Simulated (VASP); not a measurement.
# AlN (F-43m) in VASP: single point with LDA

Aim: the single point of AlN with LDA.

Program: VASP 6.6.1. These are calculated values, not measurements. Logs are shortened: lines on timing, memory, paths and dates and some standing lists are left out, and cuts for length are marked.

## Step 1: The cell of the first run

Symmetry: F-43m, No. 216, cubic system. Conventional cell: a = 4.366 Å, b = 4.366 Å, c = 4.366 Å, α = 90.00°, β = 90.00°, γ = 90.00°. Within 2.5 Å of Al (site symmetry -43m) lie 4 N at 1.89 Å. N (site symmetry -43m) has 4 Al at 1.89 Å within 2.5 Å.

## Step 2: Single point, LDA

File INCAR:

```
PREC     = Accurate       # precision mode
ENCUT    = 520            # plane-wave cutoff, eV
EDIFF    = 1E-6           # SCF threshold, eV
ISMEAR   = 0              # smearing method
SIGMA    = 0.01           # smearing width, eV
LREAL    = False          # projectors in reciprocal space
LASPH    = True           # aspherical terms in the spheres
NELM     = 80             # most SCF steps
ALGO     = Normal         # electronic algorithm
ISIF     = 2              # what is computed and relaxed
LWAVE    = False          # write WAVECAR
LCHARG   = False          # write CHGCAR
NBANDS   = 11             # bands
LUSENCCL = False
```

File KPOINTS:

```
regular mesh
0
Gamma
  6 6 6
```

File POSCAR:

```
AlN
1.0
    0.0000000000      2.1831820432      2.1831820432
    2.1831820432      0.0000000000      2.1831820432
    2.1831820432      2.1831820432      0.0000000000
Al N
1 1
Direct
    0.0000000000      0.0000000000      0.0000000000
    0.7500000000      0.7500000000      0.7500000000
```

Potentials or basis: VASP PAW LDA potentials, release 64 (Al, N).

Launch:

```console
> cat potpaw_LDA.64/Al/POTCAR potpaw_LDA.64/N/POTCAR > POTCAR
> mpirun -np 1 vasp_std > vasp.out
```

OUTCAR:

```text
PREC = Accurate
   ENCUT = 520
   EDIFF = 1E-6
   ISMEAR = 0
   LREAL = False
   LASPH = True
   NELM = 80
   ISIF = 2

 ion  position               nearest neighbor table
   1  0.000  0.000  0.000-   2 1.89   2 1.89   2 1.89   2 1.89
   2  0.750  0.750  0.750-   1 1.89   1 1.89   1 1.89   1 1.89

  LATTYP: Found a face centered cubic cell.
 ALAT       =     4.3663640864

  Lattice vectors:

 A1 = (   0.0000000000,   2.1831820432,   2.1831820432)
 A2 = (   2.1831820432,   0.0000000000,   2.1831820432)
 A3 = (   2.1831820432,   2.1831820432,   0.0000000000)

Analysis of symmetry for initial positions (statically):
=====================================================================
 Subroutine PRICEL returns:
 Original cell was already a primitive cell.

 Routine SETGRP: Setting up the symmetry group for a
 face centered cubic supercell.

 Subroutine GETGRP returns: Found 24 space group operations
 (whereof 24 operations were pure point group operations)
 out of a pool of 48 trial point group operations.

The static configuration has the point symmetry T_d .

Analysis of symmetry for dynamics (positions and initial velocities):
=====================================================================
 Subroutine PRICEL returns:
 Original cell was already a primitive cell.

 Routine SETGRP: Setting up the symmetry group for a
 face centered cubic supercell.

 Subroutine GETGRP returns: Found 24 space group operations
 (whereof 24 operations were pure point group operations)
 out of a pool of 48 trial point group operations.

The dynamic configuration has the point symmetry T_d .

 Subroutine INISYM returns: Found 24 space group operations
 (whereof 24 operations are pure point group operations),
 and found     1 'primitive' translations

----------------------------------------------------------------------------------------

                                     Primitive cell

  volume of cell :      20.8113

  direct lattice vectors                    reciprocal lattice vectors
     0.000000000  2.183182043  2.183182043    -0.229023503  0.229023503  0.229023503
     2.183182043  0.000000000  2.183182043     0.229023503 -0.229023503  0.229023503
     2.183182043  2.183182043  0.000000000     0.229023503  0.229023503 -0.229023503

  length of vectors
     3.087485655  3.087485655  3.087485655     0.396680344  0.396680344  0.396680344

  position of ions in fractional coordinates (direct lattice)
     0.000000000  0.000000000  0.000000000
     0.750000000  0.750000000  0.750000000

  ion indices of the primitive-cell ions
   primitive index   ion index
                 1           1
                 2           2

----------------------------------------------------------------------------------------

 KPOINTS: regular mesh

Automatic generation of k-mesh.
 Grid dimensions read from file:
 generate k-points for:    6    6    6

 Generating k-lattice:

  Cartesian coordinates                     Fractional coordinates (reciprocal lattice)
    -0.038170584  0.038170584  0.038170584     0.166666667  0.000000000  0.000000000
     0.038170584 -0.038170584  0.038170584     0.000000000  0.166666667  0.000000000
     0.038170584  0.038170584 -0.038170584     0.000000000  0.000000000  0.166666667

  Length of vectors
     0.066113391  0.066113391  0.066113391

  Shift w.r.t. Gamma in fractional coordinates (k-lattice)
     0.000000000  0.000000000  0.000000000

 Subroutine IBZKPT returns following result:
 ===========================================

 Found     16 irreducible k-points:

 Following reciprocal coordinates:
            Coordinates               Weight
  0.000000  0.000000  0.000000      1.000000
  0.166667  0.000000  0.000000      8.000000
  0.333333  0.000000  0.000000      8.000000
  0.500000  0.000000  0.000000      4.000000
  0.166667  0.166667  0.000000      6.000000
  0.333333  0.166667  0.000000     24.000000
[... 8 lines left out ...]
 -0.333333  0.333333  0.166667     24.000000
 -0.333333  0.500000  0.166667     12.000000
   k-points           NKPTS =     16   k-points in BZ     NKDIM =     16   number of bands    NBANDS=     11
   number of dos      NEDOS =    301   number of ions     NIONS =      2
   total plane-waves  NPLWV =  13824
   dimension x,y,z NGX =    24 NGY =   24 NGZ =   24
   dimension x,y,z NGXF=    48 NGYF=   48 NGZF=   48
   ions per type =               1   1
   NGX,Y,Z   is equivalent  to a cutoff of  12.92, 12.92, 12.92 a.u.
   NGXF,Y,Z  is equivalent  to a cutoff of  25.85, 25.85, 25.85 a.u.
 SYSTEM =  unknown system
   PREC   = accura    normal or accurate (medium, high low for compatibility)
   ISTART =      0    job   : 0-new  1-cont  2-samecut
   ICHARG =      2    charge: 1-file 2-atom 10-const
   ISPIN  =      1    spin polarized calculation?
   LNONCOLLINEAR =      F non collinear calculations
   LSORBIT =      F    spin-orbit coupling
   LASPH  =      T    aspherical Exc in radial PAW
   ENCUT  =  520.0 eV  38.22 Ry    6.18 a.u.   5.74  5.74  5.74*2*pi/ulx,y,z
   NELM   =     80;   NELMIN=  2; NELMDL= -5     # of ELM steps
   EDIFF  = 0.1E-05   stopping-criterion for ELM
   LREAL  =      F    real-space projection
   EDIFFG = 0.1E-04   stopping-criterion for IOM
   NSW    =      0    number of steps for IOM
   IBRION =     -1    ionic relax: 0-MD 1-quasi-New 2-CG
   NFREE  =      0    steps in history (QN), initial steepest desc. (CG)
   ISIF   =      2    stress and relaxation
   ISYM   =      2    0-nonsym 1-usesym 2-fastsym
   POTIM  = 0.5000    time-step for ionic-motion
   TEBEG  =    0.0;   TEEND  =   0.0 temperature during run
   PSTRESS=    0.0 pullay stress
   NELECT =       8.0000    total number of electrons
   NUPDOWN=      -1.0000    fix difference up-down
   EMIN   =  10.00;   EMAX   =-10.00  energy-range for DOS
   EFERMI =   0.00;   METHOD = LEGACY
   ISMEAR =     0;   SIGMA  =   0.01  broadening in eV -4-tet -1-fermi 0-gaus
   EFERMI_NEDOS =   21; number of points for ismear=-14 and -15
   IALGO  =     38    algorithm
   IMIX   =      4    mixing-type and parameters
     AMIX     =   0.40;   BMIX     =  1.00
     AMIX_MAG =   1.60;   BMIX_MAG =  1.00
  volume/ion in A,a.u.               =      10.41        70.22
  Fermi-wavevector in a.u.,A,eV,Ry     =   1.190341  2.249419 19.278267  1.416913
  Thomas-Fermi vector in A             =   2.326428
   LORBIT       =      0    0 simple, 1 ext, 2 COOP (PROOUT), +10 PAW based schemes
   GGA     = CA    functional components
   LHFCALC =     F    Hartree Fock is set to
   AEXX    =    0.0000 exact exchange contribution
   IVDW    =     0    specifies the selected vdW correction
   LEPSILON=     F    determine dielectric tensor
   LRPA    =     F    only Hartree local field effects (RPA)
 non-spin polarized calculation
 Gauss-broadening in eV      SIGMA  =   0.01
  energy-cutoff  :      520.00
  volume of cell :       20.81
 maximum number of plane-waves:       568
   NGX = 11   NGY = 11   NGZ = 11

 number of electron       8.0000001 magnetization

 Free energy of the ion-electron system (eV)
  ---------------------------------------------------
  ext. energy  EPLUGINS =         0.00000000
  ---------------------------------------------------
  free energy    TOTEN  =       -16.37138436 eV

  energy without entropy =      -16.37138436  energy(sigma->0) =      -16.37138436

 E-fermi :   5.8033     XC(G=0): -11.2707

 val. band max:        5.7212214600   @ k =   0.0000   0.0000   0.0000
 cond. band min:       8.9423159015   @ k =   0.5000   0.5000   0.0000
 fundamental gap:      3.2210944415
 Fermi energy:         5.8032560968

 k-point     1 :       0.0000    0.0000    0.0000
  band No.  band energies     occupation
      1      -9.1090      2.00000
      2       5.7212      2.00000
      3       5.7212      2.00000
      4       5.7212      2.00000
      5       9.9646      0.00000
      6      18.0638      0.00000
      7      18.0638      0.00000
      8      18.0638      0.00000
      9      23.2516      0.00000
     10      23.2516      0.00000
     11      24.6382      0.00000

 k-point     2 :       0.1667    0.0000    0.0000
  band No.  band energies     occupation
      1      -8.7018      2.00000
      2       3.8727      2.00000
      3       5.5871      2.00000
      4       5.5871      2.00000
      5      11.3479      0.00000
      6      17.1734      0.00000
      7      18.2343      0.00000
      8      18.2343      0.00000
      9      21.4480      0.00000
     10      21.4480      0.00000
     11      23.2070      0.00000

 k-point     3 :       0.3333    0.0000    0.0000
  band No.  band energies     occupation
      1      -7.6833      2.00000
      2       1.1464      2.00000
      3       5.3454      2.00000
      4       5.3454      2.00000
      5      12.6711      0.00000
      6      15.9880      0.00000
      7      17.2682      0.00000
      8      17.2682      0.00000
      9      22.8648      0.00000
     10      23.0444      0.00000
     11      23.0444      0.00000

 k-point     4 :       0.5000    0.0000    0.0000
  band No.  band energies     occupation
      1      -6.9849      2.00000
      2      -0.1944      2.00000
      3       5.2357      2.00000
      4       5.2357      2.00000
      5      12.9981      0.00000
      6      15.4931      0.00000
      7      16.6889      0.00000
      8      16.6889      0.00000
      9      23.4743      0.00000
     10      25.5452      0.00000
     11      25.5452      0.00000
[... 127 lines left out ...]
 k-point    14 :       0.5000    0.3333    0.1667
  band No.  band energies     occupation
      1      -6.9539      2.00000
      2       1.3792      2.00000
      3       3.3712      2.00000
      4       4.4847      2.00000
      5      12.0624      0.00000
      6      16.0336      0.00000
      7      16.4415      0.00000
      8      19.0293      0.00000
      9      21.2481      0.00000
     10      25.4400      0.00000
     11      28.6462      0.00000

 k-point    15 :      -0.3333    0.3333    0.1667
  band No.  band energies     occupation
      1      -6.4662      2.00000
      2       1.0428      2.00000
      3       2.7521      2.00000
      4       4.0485      2.00000
      5      12.1153      0.00000
      6      15.6610      0.00000
      7      17.6027      0.00000
      8      18.6399      0.00000
      9      22.3154      0.00000
     10      24.1172      0.00000
     11      29.5283      0.00000

 k-point    16 :      -0.3333    0.5000    0.1667
  band No.  band energies     occupation
      1      -6.2779      2.00000
      2       1.3561      2.00000
      3       2.9037      2.00000
      4       3.1832      2.00000
      5      10.8813      0.00000
      6      15.8514      0.00000
      7      18.5474      0.00000
      8      18.5619      0.00000
      9      22.0470      0.00000
     10      25.7117      0.00000
     11      30.1423      0.00000

------------------------ aborting loop because EDIFF is reached ----------------------------------------

  FORCE on cell =-STRESS in cart. coord.  units (eV):
  Direction    XX          YY          ZZ          XY          YZ          ZX
  --------------------------------------------------------------------------------------
  -------------------------------------------------------------------------------------
  Total       -0.3647637     -0.3647637     -0.3647637      0.0000000      0.0000000      0.0000000
  in kB      -28.0816334    -28.0816334    -28.0816334      0.0000000      0.0000000      0.0000000
  external PRESSURE =     -28.0816334 kB  Pullay stress =       0.0000000 kB

 VOLUME and BASIS-vectors are now :
 -----------------------------------------------------------------------------
  energy-cutoff  :      520.00
  volume of cell :       20.81
      direct lattice vectors                 reciprocal lattice vectors
     0.000000000  2.183182043  2.183182043    -0.229023503  0.229023503  0.229023503
     2.183182043  0.000000000  2.183182043     0.229023503 -0.229023503  0.229023503
     2.183182043  2.183182043  0.000000000     0.229023503  0.229023503 -0.229023503

 POSITION                                       TOTAL-FORCE (eV/Angst)
 -----------------------------------------------------------------------------------
      0.00000      0.00000      0.00000         0.000000      0.000000      0.000000
      3.27477      3.27477      3.27477        -0.000000     -0.000000     -0.000000
 -----------------------------------------------------------------------------------
    total drift:                                0.000000      0.000000      0.000000

  FREE ENERGIE OF THE ION-ELECTRON SYSTEM (eV)
  ---------------------------------------------------
  free  energy   TOTEN  =       -16.3713843555 eV

  energy  without entropy=      -16.3713843555  energy(sigma->0) =      -16.37138436
```

It took 14 s on 1 × NVIDIA H100 80GB with 1 thread of Intel Xeon Platinum 8481C at 2.70GHz (Sapphire Rapids), shared host; peak memory 1.1 GiB.

Results:

```
Free energy            : -16.3714 eV
Pressure               : -2.8 GPa
Band gap on the k mesh : 3.22 eV (least direct gap 4.24 eV)
```

Levels at points of the mesh, in eV from the valence-band top:
```tsv
k point	band 1	band 2	band 3	band 4	band 5	band 6	band 7	band 8
(0.00, 0.00, 0.00)	-14.83	0.00	0.00	0.00	4.24	12.34	12.34	12.34
(0.50, 0.00, 0.00)	-12.71	-5.92	-0.49	-0.49	7.28	9.77	10.97	10.97
(0.50, 0.50, 0.00)	-12.04	-4.96	-1.79	-1.79	3.22	8.41	13.77	15.50
```

A k mesh can miss the band edges.
